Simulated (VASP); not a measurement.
```xyz
5
Lattice="4.2126 0.0000 0.0000 0.0000 4.2126 0.0000 0.0000 0.0000 4.2126" Properties=species:S:1:pos:R:3 pbc="T T T"
Ba     0.0000     0.0000     0.0000
Zr     2.1063     2.1063     2.1063
O      2.1063     0.0000     2.1063
O      0.0000     2.1063     2.1063
O      2.1063     2.1063     0.0000
```

Method: optB86b-vdW, VASP's PBE PAW potentials (set 64) (plane waves; VASP). Run with 520 eV cut-off, 5×5×5 Γ-centred mesh, Gaussian smearing of 0.050 eV, potentials Ba_sv Zr_sv O.

Q: Give the energy at these volumes per atom, relative to the lowest: 14.04, 14.49, 14.94, 15.38, 15.83 Å³.

A: 30.8, 7.5, 0.0, 5.9, 23.1 meV/atom. A third-order Birch-Murnaghan fit gives B0 = 158 GPa and B0′ = 4.4.

Measured: bulk modulus 189 GPa (computed value off by -16.2 %), as given by M. Sepliarsky et al., Physical Review B (2023), arXiv:2212.03924; a 4.191 Å (computed value off by +0.5 %), as given by Evaestov et al., (2010), arXiv:1010.1170. The calculation is for a static lattice, while the measured values hold thermal and zero-point effects. These lower the bulk modulus and lengthen a, so they explain neither difference. Measured bulk moduli of this compound also scatter widely.

The compound is BaZrO3 in the cubic perovskite structure. It was relaxed first.
